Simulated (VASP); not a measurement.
ScPt, 2 atoms in the cell. The structure is cubic, space group Pm-3m (No. 221). The conventional cell has a = 3.289 Å, b = 3.289 Å, c = 3.289 Å, α = 90.00°, β = 90.00°, γ = 90.00°. Around Sc (site symmetry m-3m) lie 8 Pt at 2.85 Å. Around Pt (site symmetry m-3m) lie 8 Sc at 2.85 Å. The cell comes from a database or a generator and needn't be the stable form of this composition.

* Program: VASP 6.6.1
* Task: relaxation of cell and atoms
* Functional: RPBE
* Potentials or basis: VASP PAW PBE potentials, release 64 (Sc_sv, Pt)
* Cutoff: 600 eV
* k mesh: 12 × 12 × 12
* Occupations: gaussian, width 0.1 eV
* Spin: no spin polarisation
* Further INCAR settings: ALGO = Fast; EDIFF = 1e-07; IBRION = 2; EDIFFG = -0.005; NSW = 90; ISIF = 3

Potentials or basis: VASP PAW PBE potentials, release 64 (Sc_sv, Pt).

Command:

```sh
$ cat potpaw_PBE.64/Sc_sv/POTCAR potpaw_PBE.64/Pt/POTCAR > POTCAR
$ mpirun -np 1 vasp_std > vasp.out
```

Hardware: 1 thread of Intel(R) Xeon(R) 6975P-C (Granite Rapids), on a shared host.

Question: How long does it take, and how much memory?

Answer: It took 2.5 min on 1 thread of Intel(R) Xeon(R) 6975P-C (Granite Rapids) (shared host), peak memory 0.21 GiB. Counts: scf iterations 85, k points 84, ion steps 16.
